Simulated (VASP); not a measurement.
**A VASP study of Barium (r2SCAN): structure first, properties next**

What structure does Barium take at this level, and what are its properties? The steps: relaxing cell and atoms (r2SCAN), second relaxation, single point with fields (r2SCAN), band structure (r2SCAN), total and projected DOS (r2SCAN), independent-particle dielectric function (r2SCAN) and ionic relaxation at fixed cell (r2SCAN), changed input. The start is a cell from a database of measured crystal structures.

Method: r2SCAN; plane waves and PAW (Ba_sv), in VASP 6.6.1.

Report form: the programs' logs are mostly left out.

## 1. The starting structure

Before any relaxation, the start is as follows. It takes space group Im-3m (No. 229, cubic). Conventional cell: a = 5.025 Å, b = 5.025 Å, c = 5.025 Å, α = 90.00°, β = 90.00°, γ = 90.00°. Nearest to Ba lie 8 Ba at 4.35 Å.

Coordinates:

```cif
data_structure
_symmetry_space_group_name_H-M 'Im-3m'
_symmetry_Int_Tables_number 229
_cell_length_a 5.0250
_cell_length_b 5.0250
_cell_length_c 5.0250
_cell_angle_alpha 90.000
_cell_angle_beta 90.000
_cell_angle_gamma 90.000
_cell_volume 126.88
loop_
_atom_site_label
_atom_site_type_symbol
_atom_site_symmetry_multiplicity
_atom_site_Wyckoff_symbol
_atom_site_fract_x
_atom_site_fract_y
_atom_site_fract_z
_atom_site_occupancy
Ba1 Ba 2 a 0.00000 0.00000 0.00000 1
```

## 2. Relaxing cell and atoms (r2SCAN)

The start need not lie at this functional's minimum. ISIF = 3 frees volume, shape and positions, and EDIFFG sets the threshold on forces and stress at which the search stops. r2SCAN adds the kinetic-energy density, costs more than a GGA and is run with LASPH.

INCAR reads:

```
SYSTEM = Ba
PREC = Accurate
ENCUT = 400
EDIFF = 1E-06
NELM = 100
ISMEAR = 1
SIGMA = 0.2
LREAL = .FALSE.
ALGO = Normal
METAGGA = R2SCAN
LASPH = .TRUE.
NBANDS = 11
LORBIT = 11
LWAVE = .FALSE.
LCHARG = .FALSE.
KPAR = 2
IBRION = 2
NSW = 60
ISIF = 3
EDIFFG = -0.01
```

POSCAR reads:

```
Ba
1.0
   -2.5125000000      2.5125000000      2.5125000000
    2.5125000000     -2.5125000000      2.5125000000
    2.5125000000      2.5125000000     -2.5125000000
Ba
1
Direct
    0.0000000000      0.0000000000      0.0000000000
```

KPOINTS reads:

```
Automatic mesh
0
Gamma
6 6 6
0 0 0
```

PAW data sets: Ba_sv (PBE family, release 64).

Started as:

```
> mpirun -np 2 vasp_std
```

Elapsed: 1.7 min, on 2 MPI ranks of AMD EPYC 7R13 (Zen 3), shared host; peak memory 0.26 GiB; 3.3 min of CPU time.

The k-mesh is coarse for a metal. Harder data sets than Ba_sv exist (the GW ones), and pressures, volumes and forces can shift noticeably with them. The PAW data sets were made with PBE, which is usual practice but a small mismatch for other functionals. The run keeps the 48 symmetry operations of its start, so it cannot find a distortion of lower symmetry.

Step by step:

```csv
step,energy less that of the first step (eV),largest force (eV/Å),pressure (GPa),volume (Å³)
1,0.0000,0.0000,0.36,63.44
2,-0.0022,0.0000,0.17,64.77
3,-0.0028,0.0000,-0.02,66.12
```

```
conventional cell, symmetrised  before  after  change
                         a (Å)   5.025  5.095  +1.4 %
                         b (Å)   5.025  5.095  +1.4 %
                         c (Å)   5.025  5.095  +1.4 %
              volume (Å³/atom)   63.44  66.12  +4.2 %
```

The relaxed structure:

```cif
data_structure
_symmetry_space_group_name_H-M 'P 1'
_symmetry_Int_Tables_number 1
_cell_length_a 4.4122
_cell_length_b 4.4122
_cell_length_c 4.4122
_cell_angle_alpha 109.471
_cell_angle_beta 109.471
_cell_angle_gamma 109.471
_cell_volume 66.12
loop_
_atom_site_label
_atom_site_type_symbol
_atom_site_fract_x
_atom_site_fract_y
_atom_site_fract_z
_atom_site_occupancy
Ba1 Ba 0.00000 0.00000 0.00000 1
```

Numbers from this step:

| Item | Value |
| --- | --- |
| electrons | 10 |
| bands | 11 |
| irreducible k-points | 16 |
| symmetry operations | 48 |
| free energy (TOTEN) | -26.43 eV |
| energy at zero smearing | -26.43 eV |
| Fermi energy | 1.6 eV |
| pressure | -0.01799 GPa |
| metallic | yes |
| SCF cycles over all ionic steps | 40 |

It ends with forces that vanish by symmetry and a pressure of -0.02 GPa. The volume lies +4.2 % from that of the database's start.

## 3. Second relaxation

A relaxation keeps the plane waves of the cell it began with, so it is repeated from the new cell, on a basis made for it. The mesh changes with the cell too.

INCAR is that of step 2.

POSCAR reads:

```
Ba
1.0
   -2.5473563939      2.5473563939      2.5473563939
    2.5473563939     -2.5473563939      2.5473563939
    2.5473563939      2.5473563939     -2.5473563939
Ba
1
Direct
    0.0000000000      0.0000000000      0.0000000000
```

KPOINTS reads:

```
Automatic mesh
0
Gamma
5 5 5
0 0 0
```

Started as:

```
> mpirun -np 2 vasp_std
```

It took 76 s on 2 MPI ranks; peak memory 0.27 GiB.

The steps of the relaxation:

| step | energy less that of the first step (eV) | largest force (eV/Å) | pressure (GPa) | volume (Å³) |
| --- | --- | --- | --- | --- |
| 1 | 0.0000 | 0.0000 | -0.23 | 66.12 |
| 2 | -0.0011 | 0.0000 | -0.13 | 65.20 |
| 3 | -0.0015 | 0.0000 | -0.01 | 64.19 |

| conventional cell, symmetrised | before | after | change |
| --- | --- | --- | --- |
| a (Å) | 5.095 | 5.045 | -1.0 % |
| b (Å) | 5.095 | 5.045 | -1.0 % |
| c (Å) | 5.095 | 5.045 | -1.0 % |
| volume (Å³/atom) | 66.12 | 64.19 | -2.9 % |

Final coordinates:

```
Ba
1.0
    -2.52233    2.52233    2.52233
     2.52233   -2.52233    2.52233
     2.52233    2.52233   -2.52233
Ba
1
Direct
  0.00000 0.00000 0.00000
```

This step gave:

* irreducible k-points: 10
* free energy (TOTEN): -26.44 eV
* energy at zero smearing: -26.44 eV
* Fermi energy: 1.697 eV
* pressure: -0.01492 GPa
* SCF cycles over all ionic steps: 33

It ends with forces that vanish by symmetry and a pressure of -0.01 GPa.

## 4. Single point with fields (r2SCAN)

The relaxed cell gets a fresh self-consistent run, on a basis set for its own volume, to fix the density and to check the remaining stress.

INCAR, as its differences from that of step 3:

```diff
@@ -14,7 +14,5 @@
 LWAVE = .FALSE.
-LCHARG = .FALSE.
-KPAR = 2
-IBRION = 2
-NSW = 60
-ISIF = 3
-EDIFFG = -0.01
+LCHARG = .TRUE.
+ISIF = 2
+LELF = .TRUE.
+LVHAR = .TRUE.
```

POSCAR reads:

```
Ba
1.0
   -2.5223288083      2.5223288083      2.5223288083
    2.5223288083     -2.5223288083      2.5223288083
    2.5223288083      2.5223288083     -2.5223288083
Ba
1
Direct
    0.0000000000      0.0000000000      0.0000000000
```

KPOINTS reads:

```
Automatic mesh
0
Gamma
6 6 6
0 0 0
```

Started as:

```
> mpirun -np 2 vasp_std
```

Wall time 48 s (2 MPI ranks); peak memory 0.22 GiB; 91 s of CPU time.

This step gave:

```
SCF cycles              : 21
bands                   : 12
irreducible k-points    : 16
free energy (TOTEN)     : -26.43 eV
energy at zero smearing : -26.43 eV
Fermi energy            : 1.696 eV
pressure                : 0.2491 GPa
```

Valence electrons inside each PAW sphere by angular momentum. Sphere charges, by row:

| atom | s (e) | p (e) | d (e) | tot (e) |
| --- | --- | --- | --- | --- |
| Ba1 | 2.068 | 5.569 | 0.256 | 7.893 |

ELF in the ac plane of the conventional cell at fractional y = 0.000, with atoms of Ba within 0.2 Å of it. It is the smooth field of the valence electrons, not physical close to the nuclei.

Ten even steps from '0' (0.10) to '9' (0.86), each cell a mean:
```
79971145204998
99940145302799
98510256300379
43101356420024
00013556542000
22345566554332
55566666666655
44555666655544
11134566553211
11002456531001
76200356410147
99720155301599
89961145203899
58971145204997
```
Columns run along a (5.0 Å), rows up along c (5.0 Å), edges of the conventional cell, whose origin can differ from the input's. Atoms in or near the plane, at fractional coordinates: Ba at (0.00, 0.00).

Electrostatic potential energy in the ac plane of the conventional cell at fractional y = 0.000, with atoms of Ba within 0.2 Å of it. With pseudopotentials it is smooth inside the atoms' cores, unlike the true potential.

Values in eV, 14 rows by 14 columns, each cell a mean:
```
-26 -24 -16  -9  -2   1   2   3   2  -1  -6 -13 -21 -26
-22 -18 -12  -6  -1   1   2   3   2   0  -4 -10 -16 -21
-13 -11  -7  -3   0   2   3   3   2   1  -1  -5 -10 -13
 -6  -5  -2   0   1   2   3   3   2   2   0  -1  -4  -6
 -1   0   1   1   2   2   3   3   3   2   2   1   0  -1
  2   2   2   2   2   3   3   3   3   3   2   2   2   2
  3   3   3   3   3   3   3   3   3   3   3   3   3   3
  2   2   2   3   3   3   3   3   3   3   3   3   2   2
  1   1   1   2   2   3   3   3   3   2   2   2   1   1
 -3  -2  -1   1   2   2   3   3   2   2   1   0  -1  -2
 -9  -8  -5  -1   1   2   3   3   2   1   0  -3  -6  -9
-17 -14 -10  -5  -1   1   2   3   2   1  -2  -7 -12 -16
-25 -22 -14  -8  -2   1   2   3   2   0  -5 -11 -18 -24
-26 -25 -17  -9  -3   1   2   3   2  -1  -6 -13 -22 -26
```
Columns run along a (5.0 Å; values clipped at the 3rd and 97th percentile), rows up along c (5.0 Å), edges of the conventional cell, whose origin can differ from the input's. Atoms in or near the plane, at fractional coordinates: Ba at (0.00, 0.00).

Valence density in the ac plane of the conventional cell at fractional y = 0.000, with atoms of Ba within 0.2 Å of it. It is the smooth field of the valence electrons, not physical close to the nuclei.

Ten even steps from '_' (0.0 e/Å³) to '@' (1.3 e/Å³), each cell a mean:
```
++@@##::____________..++@@##
@@@@++..______________--##@@
++==..________________..--++
....______________________..
____________________________
____________________________
____________________________
____________________________
____________________________
____________________________
--::____________________..::
%%**--________________..++##
%%@@**::____________..==@@@@
--%%%%--____________..++@@++
```
Columns run along a (5.0 Å), rows up along c (5.0 Å), edges of the conventional cell, whose origin can differ from the input's. Atoms in or near the plane, at fractional coordinates: Ba at (0.00, 0.00).

In this run the pressure is 0.25 GPa, small enough to go on.

## 5. Band structure (r2SCAN)

Levels along the symmetry lines show where the bands peak and cross; KPOINTS_OPT computes them in the converged potential.

INCAR reads:

```
SYSTEM = Ba
PREC = Accurate
ENCUT = 400
EDIFF = 1E-06
NELM = 100
ISMEAR = 1
SIGMA = 0.2
LREAL = .FALSE.
ALGO = Normal
METAGGA = R2SCAN
LASPH = .TRUE.
NBANDS = 16
LORBIT = 11
LWAVE = .FALSE.
LCHARG = .FALSE.
KPAR = 2
```

POSCAR is that of step 4.

KPOINTS is that of step 4.

KPOINTS_OPT reads:

```
Line mode
16
Line-mode
Reciprocal
  0.00000000   0.00000000   0.00000000 GAMMA
  0.50000000  -0.50000000   0.50000000 H

  0.50000000  -0.50000000   0.50000000 H
  0.00000000   0.00000000   0.50000000 N

  0.00000000   0.00000000   0.50000000 N
  0.00000000   0.00000000   0.00000000 GAMMA

  0.00000000   0.00000000   0.00000000 GAMMA
  0.25000000   0.25000000   0.25000000 P

  0.25000000   0.25000000   0.25000000 P
  0.50000000  -0.50000000   0.50000000 H

  0.25000000   0.25000000   0.25000000 P
  0.00000000   0.00000000   0.50000000 N
```

Started as:

```
> mpirun -np 2 vasp_std
```

Wall time 2.8 min (2 MPI ranks); peak memory 0.27 GiB.

Numbers from this step:

```yaml
scf_cycles: 16
bands: 16
pressure: 0.2568 GPa
```

The electronic bands at the labelled points (eV, zero at the Fermi level; # counts the bands kept):

```csv
point,#1,#2,#3,#4,#5
Γ,-2.90,2.09,2.09,2.09,3.41
0.47 of the way,-1.19,0.93,1.99,1.99,3.07
H,-0.63,-0.63,4.58,4.58,4.58
0.47 of the way,-0.28,0.00,2.13,2.14,4.63
N,-0.90,0.86,1.12,3.45,4.01
0.47 of the way,-1.74,1.17,1.30,3.24,3.39
Γ,-2.90,2.09,2.09,2.09,3.41
0.53 of the way,-1.20,0.88,0.88,3.59,3.59
P,0.52,0.52,0.52,4.11,4.11
0.53 of the way,0.13,0.13,0.81,3.56,3.56
H,-0.63,-0.63,4.58,4.58,4.58
jump to P,0.52,0.52,0.52,4.11,4.11
0.53 of the way,-0.37,0.65,0.87,3.69,4.05
N,-0.90,0.86,1.12,3.45,4.01
```

There is no gap at this level.

Of the bands kept, 2 cross the Fermi level on this path.

## 6. Total and projected DOS (r2SCAN)

Here the states are counted by energy and projected on the atoms. The mesh is finer than in the run before.

INCAR, as its differences from that of step 5:

```diff
@@ -5,3 +5,3 @@
 NELM = 100
-ISMEAR = 1
+ISMEAR = -5
 SIGMA = 0.2
@@ -16 +16,2 @@
 KPAR = 2
+NEDOS = 2001
```

POSCAR is that of step 5.

KPOINTS reads:

```
Automatic mesh
0
Gamma
8 8 8
0 0 0
```

Started as:

```
> mpirun -np 2 vasp_std
```

The job ended after 1.8 min (2 MPI ranks; peak memory 0.27 GiB).

With tetrahedra the forces and stress of a metal are not exact derivatives of the energy.

Numbers from this step:

```yaml
scf_cycles: 18
irreducible_k_points: 29
fermi_energy: 1.617 eV
pressure: 0.2495 GPa
dos_at_the_fermi_level: 1.069 states/eV/cell
```

The density of states has structure finer than the step of the table below, so its rows give means over 1 eV, whole bins alone (the curve runs from -12.0 to 7.02 eV). Peaks (eV: height): total 0.9: 4.12, 4.1: 7.00, 5.4: 2.70, 6.5: 3; Ba d 0.9: 1.10, 4.1: 3.99, 5.4: 1.36, 6.4: 1.19; Ba p -0.3: 0.0625, 0.9: 0.156, 4.1: 0.0667, 6.4: 0.0623; Ba s -0.7: 0.0738, 4.0: 0.0605, 5.5: 0.153, 6.5: 0.226.

States under -12.0 eV and over 7.0 eV are left out. The density of states by energy, zero at the Fermi level; means over each step; values in states/eV/cell:

| energy (eV) | total | Ba d | Ba p | Ba s |
| --- | --- | --- | --- | --- |
| -4 | 0 | 0 | 0 | 0 |
| -3 | 0.0157 | 1.5e-5 | 1.7e-4 | 0.00162 |
| -2 | 0.238 | 0.00364 | 0.00635 | 0.0218 |
| -1 | 0.845 | 0.0838 | 0.0255 | 0.0508 |
| 0 | 1.35 | 0.276 | 0.0363 | 0.0260 |
| 1 | 2.78 | 0.811 | 0.0870 | 0.00401 |
| 2 | 0.887 | 0.357 | 0.0108 | 0.00412 |
| 3 | 1.82 | 0.860 | 0.0175 | 0.0122 |
| 4 | 2.69 | 1.45 | 0.0319 | 0.0245 |
| 5 | 1.27 | 0.637 | 0.0245 | 0.0471 |
| 6 | 0.688 | 0.283 | 0.0151 | 0.0417 |

The finer mesh and the other smearing move the Fermi level by -0.08 eV from the 6×6×6 run, one measure of the sampling error in the zero of the bands above.

## 7. Independent-particle dielectric function (r2SCAN)

LOPTICS sums transitions from filled to empty bands.

INCAR reads:

```
SYSTEM = Ba
PREC = Accurate
ENCUT = 400
EDIFF = 1E-06
NELM = 100
ISMEAR = 1
SIGMA = 0.2
LREAL = .FALSE.
ALGO = Normal
METAGGA = R2SCAN
LASPH = .TRUE.
NBANDS = 13
LORBIT = 11
LWAVE = .FALSE.
LCHARG = .FALSE.
KPAR = 2
LOPTICS = .TRUE.
NEDOS = 1500
CSHIFT = 0.1
```

POSCAR is that of step 6.

KPOINTS is that of step 6.

Started as:

```
> mpirun -np 2 vasp_std
```

The job ended after 2.2 min (2 MPI ranks; peak memory 0.31 GiB; 4.3 min of CPU time).

These are independent-particle spectra without excitons or local fields, and fine structure depends on the mesh and on CSHIFT. The intraband (Drude) part is not in this spectrum.

Numbers from this step:

* SCF cycles: 28
* bands: 13
* free energy (TOTEN): -26.44 eV
* energy at zero smearing: -26.44 eV
* Fermi energy: 1.644 eV
* pressure: 0.1193 GPa

The imaginary dielectric function, xx has structure finer than the step of the table below, so its rows give means over 0.5 eV, whole bins alone (the curve runs from 0 to 25.0 eV). Peaks (eV: height): 0.74: 32.3.

The imaginary dielectric function, xx by photon energy; means over each step:

| photon energy (eV) | imaginary dielectric function, xx |
| --- | --- |
| 0.5 | 17.9 |
| 1.0 | 19.9 |
| 1.5 | 15.7 |
| 2.0 | 8.81 |
| 2.5 | 4.50 |
| 3.0 | 3.35 |
| 3.5 | 2.28 |
| 4.0 | 2.37 |
| 4.5 | 1.96 |
| 5.0 | 1.74 |
| 5.5 | 1.21 |
| 6.0 | 0.651 |
| 6.5 | 0.702 |
| 7.0 | 0.656 |
| 7.5 | 0.422 |
| 8.0 | 0.211 |
| 8.5 | 0.257 |
| 9.0 | 0.217 |
| 9.5 | 0.128 |
| 10.0 | 0.0822 |
| 10.5 | 0.0784 |
| 11.0 | 0.0610 |
| 11.5 | 0.0265 |
| 12.0 | 0.0250 |
| 12.5 | 0.0280 |
| 13.0 | 0.0347 |
| 13.5 | 0.0482 |
| 14.0 | 0.0783 |
| 14.5 | 0.317 |
| 15.0 | 1.39 |
| 15.5 | 3.05 |
| 16.0 | 2.19 |
| 16.5 | 1.20 |
| 17.0 | 1.30 |
| 17.5 | 1.68 |
| 18.0 | 2.29 |
| 18.5 | 2.81 |
| 19.0 | 1.96 |
| 19.5 | 0.533 |
| 20.0 | 1.05 |
| 20.5 | 0.628 |
| 21.0 | 0.714 |
| 21.5 | 0.809 |
| 22.0 | 0.621 |
| 22.5 | 0.362 |
| 23.0 | 0.438 |
| 23.5 | 0.256 |
| 24.0 | 0.204 |
| 24.5 | 0.120 |

Real dielectric function, xx against photon energy:

```csv
photon energy (eV),"real dielectric function, xx"
0.0,36.6
0.5,32.4
1.0,2.05
1.5,0.557
2.0,-2.00
2.5,-3.66
3.0,-0.805
3.5,-1.29
4.0,0.672
4.5,-1.04
5.0,-0.225
5.5,-0.0598
6.0,-0.219
6.5,0.274
7.0,0.297
7.5,0.349
8.0,0.552
8.5,0.699
9.0,0.782
9.5,0.836
10.0,1.05
10.5,1.12
11.0,1.19
11.5,1.33
12.0,1.45
12.5,1.58
13.0,1.73
13.5,1.93
14.0,2.23
14.5,2.85
15.0,3.50
15.5,2.10
16.0,0.445
16.5,0.979
17.0,1.22
17.5,1.79
18.0,0.871
18.5,0.901
19.0,-1.37
19.5,-0.269
20.0,0.258
20.5,-0.288
21.0,0.486
21.5,-0.0184
22.0,-0.0162
22.5,0.160
23.0,-0.0136
23.5,0.156
24.0,0.164
24.5,0.188
```

## 8. Ionic relaxation at fixed cell (r2SCAN), changed input

This run is made with a changed input; what comes of it follows.

INCAR reads:

```
SYSTEM = Ba
PREC = Accurate
ENCUT = 400
EDIFF = 1E-06
NELM = 72
ISMEAR = 1
SIGMA = 0.2
LREAL = .FALSE.
ALGO = Normal
METAGGA = R2SCAN
LASPH = .TRUE.
NBANDS = 11
LORBIT = 11
LWAVE = .FALSE.
LCHARG = .FALSE.
KPAR = 2
IBRION = 2
NSW = 30
ISIF = 2
EDIFFG = -0.01
IMIX = 1
AMIX = 3
BMIX = 1E-04
```

POSCAR is that of step 7.

KPOINTS reads:

```
Automatic mesh
0
Gamma
6 6 6
0 0 0
```

Started as:

```
> mpirun -np 2 vasp_std
```

Elapsed: 27 s, on 2 MPI ranks.

The run ended with an error.

VASP's message: “ERROR FEXCP: supplied Exchange-correletion table is too small, maximal index : 7993”. No number of this run is used.

The fault in the input: mixing far too strong (IMIX = 1, AMIX = 3.0 and BMIX = 0.0001). Lower AMIX to 0.4 or under and return to the default mixer.

## 9. Outcome

```yaml
relaxed_volume: 64.19 Å³/atom
relaxed_conventional_cell_a_b_c: 5.045, 5.045, 5.045 Å
space_group_after_relaxing_within_0p02_a: Im-3m (No. 229)
band_gap: none, a metal
dos_at_the_fermi_level: 1.07 states/eV/cell
```

What this shows: With r2SCAN, Barium relaxes to 64.19 Å³/atom in space group Im-3m (held by the symmetry of the run) and comes out as a metal. Against the listed cell the volume lies +1.2 %. Band structure (r2SCAN): Of the bands kept, 2 cross the Fermi level on this path. The k-sampling is coarse for a metal, so the Fermi level, pressures and the shape of the cell carry errors. No search among competing phases was made. All values are for a static lattice at zero temperature.

[Lines on the potential files, build, host, timing and source positions are cut from VASP's logs without a mark.]

[Logs are printed without paths, hosts, clocks, repeated set-up lines and the standing remarks that a program may print on its own settings, such as how far it seeks lower states.]

[Hosts, paths, dates, database ids (printed as entryN), source tags and the programs' standing remarks are cut or masked in the printed files.]

[A measured line is paired with the nearest computed mode of its activity, which favours agreement.]

[In band tables of VASP the shares of atoms and orbitals are scaled to a sum of 1 inside the atoms' spheres.]
